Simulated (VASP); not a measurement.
# VASP 6.6.1 run: RbMgF$_{3}$

INCAR

```
ENCUT = 520
ISMEAR = -1
NELM = 85
SIGMA = 0.02
IBRION = -1
LREAL = .FALSE.
LWAVE = .FALSE.
NBANDS = 24
LASPH = .TRUE.
PREC = Accurate
NSW = 0
NELECT = 35
ISIF = 2
LCHARG = .FALSE.
EDIFF = 1E-7
GGA = PE
```

KPOINTS

```
KPOINTS created by Atomic Simulation Environment
0
Gamma
6 6 6
0 0 0
```

POSCAR

```
Rb Mg F
 1.0000000000000000
     4.0593820841000001    0.0000000000000000    0.0000000000000000
     0.0000000000000000    4.2461136599999998    0.0000000000000000
     0.0000000000000000    0.0000000000000000    4.0593820841000001
 Rb  Mg  F
   1   1   3
Cartesian
  0.0000000000000000  0.0000000000000000  0.0000000000000000
  2.0296910420500001  2.1230568299999999  2.0296910420500001
  0.0000000000000000  2.1230568299999999  2.0296910420500001
  2.0296910420500001  0.0000000000000000  2.0296910420500001
  2.0296910420500001  2.1230568299999999  0.0000000000000000
```

The recommended PBE PAW datasets give the neutral cell 32 valence electrons.

Command

```
mpirun -np 1 vasp_std
```

Problem. How does this run end, and what does it give?

Solution. It converged. Results: pressure 80.5 GPa.

OSZICAR

```
N       E                     dE             d eps       ncg     rms          rms(c)
DAV:   1     0.221750276415E+03    0.22175E+03   -0.19180E+04  1920   0.138E+03
DAV:   2     0.631120945825E+01   -0.21544E+03   -0.21147E+03  2600   0.304E+02
DAV:   3    -0.414604901645E+01   -0.10457E+02   -0.10277E+02  2552   0.626E+01
DAV:   4    -0.434742078195E+01   -0.20137E+00   -0.20119E+00  2608   0.797E+00
DAV:   5    -0.434953036907E+01   -0.21096E-02   -0.21092E-02  2576   0.584E-01    0.138E+01
DAV:   6    -0.191651301720E+01    0.24330E+01   -0.15462E+01  2256   0.312E+01    0.871E+00
DAV:   7    -0.190349558606E+01    0.13017E-01   -0.89418E-01  1984   0.606E+00    0.444E+00
DAV:   8    -0.187751240460E+01    0.25983E-01   -0.14237E-01  2368   0.289E+00    0.111E+00
DAV:   9    -0.187142880511E+01    0.60836E-02   -0.14733E-02  2328   0.921E-01    0.207E-01
DAV:  10    -0.187140949420E+01    0.19311E-04   -0.31305E-03  2224   0.398E-01    0.644E-02
DAV:  11    -0.187137749923E+01    0.31995E-04   -0.20545E-04  2352   0.103E-01    0.167E-02
DAV:  12    -0.187137739672E+01    0.10251E-06   -0.14810E-05  2336   0.256E-02    0.791E-03
DAV:  13    -0.187137769832E+01   -0.30161E-06   -0.45414E-07  2240   0.504E-03    0.186E-03
DAV:  14    -0.187137756007E+01    0.13826E-06   -0.14669E-07  1616   0.315E-03    0.979E-04
DAV:  15    -0.187137746295E+01    0.97117E-07   -0.96474E-08  1408   0.229E-03
   1 F= -.18713775E+01 E0= -.18693088E+01  d E =-.413723E-02
```

These settings aren't sound, so the numbers aren't properties of the crystal.

The fault: wrong number of electrons.

On sound settings PBE gives a gap of 6.94 eV on its mesh and a pressure of 0.3 GPa for the intended cell.

The VASP run behind this (5 atoms in its input) took 42 s of wall time on one MPI rank of Intel Xeon Platinum 8488C. The host was shared with other jobs, which can slow a run.
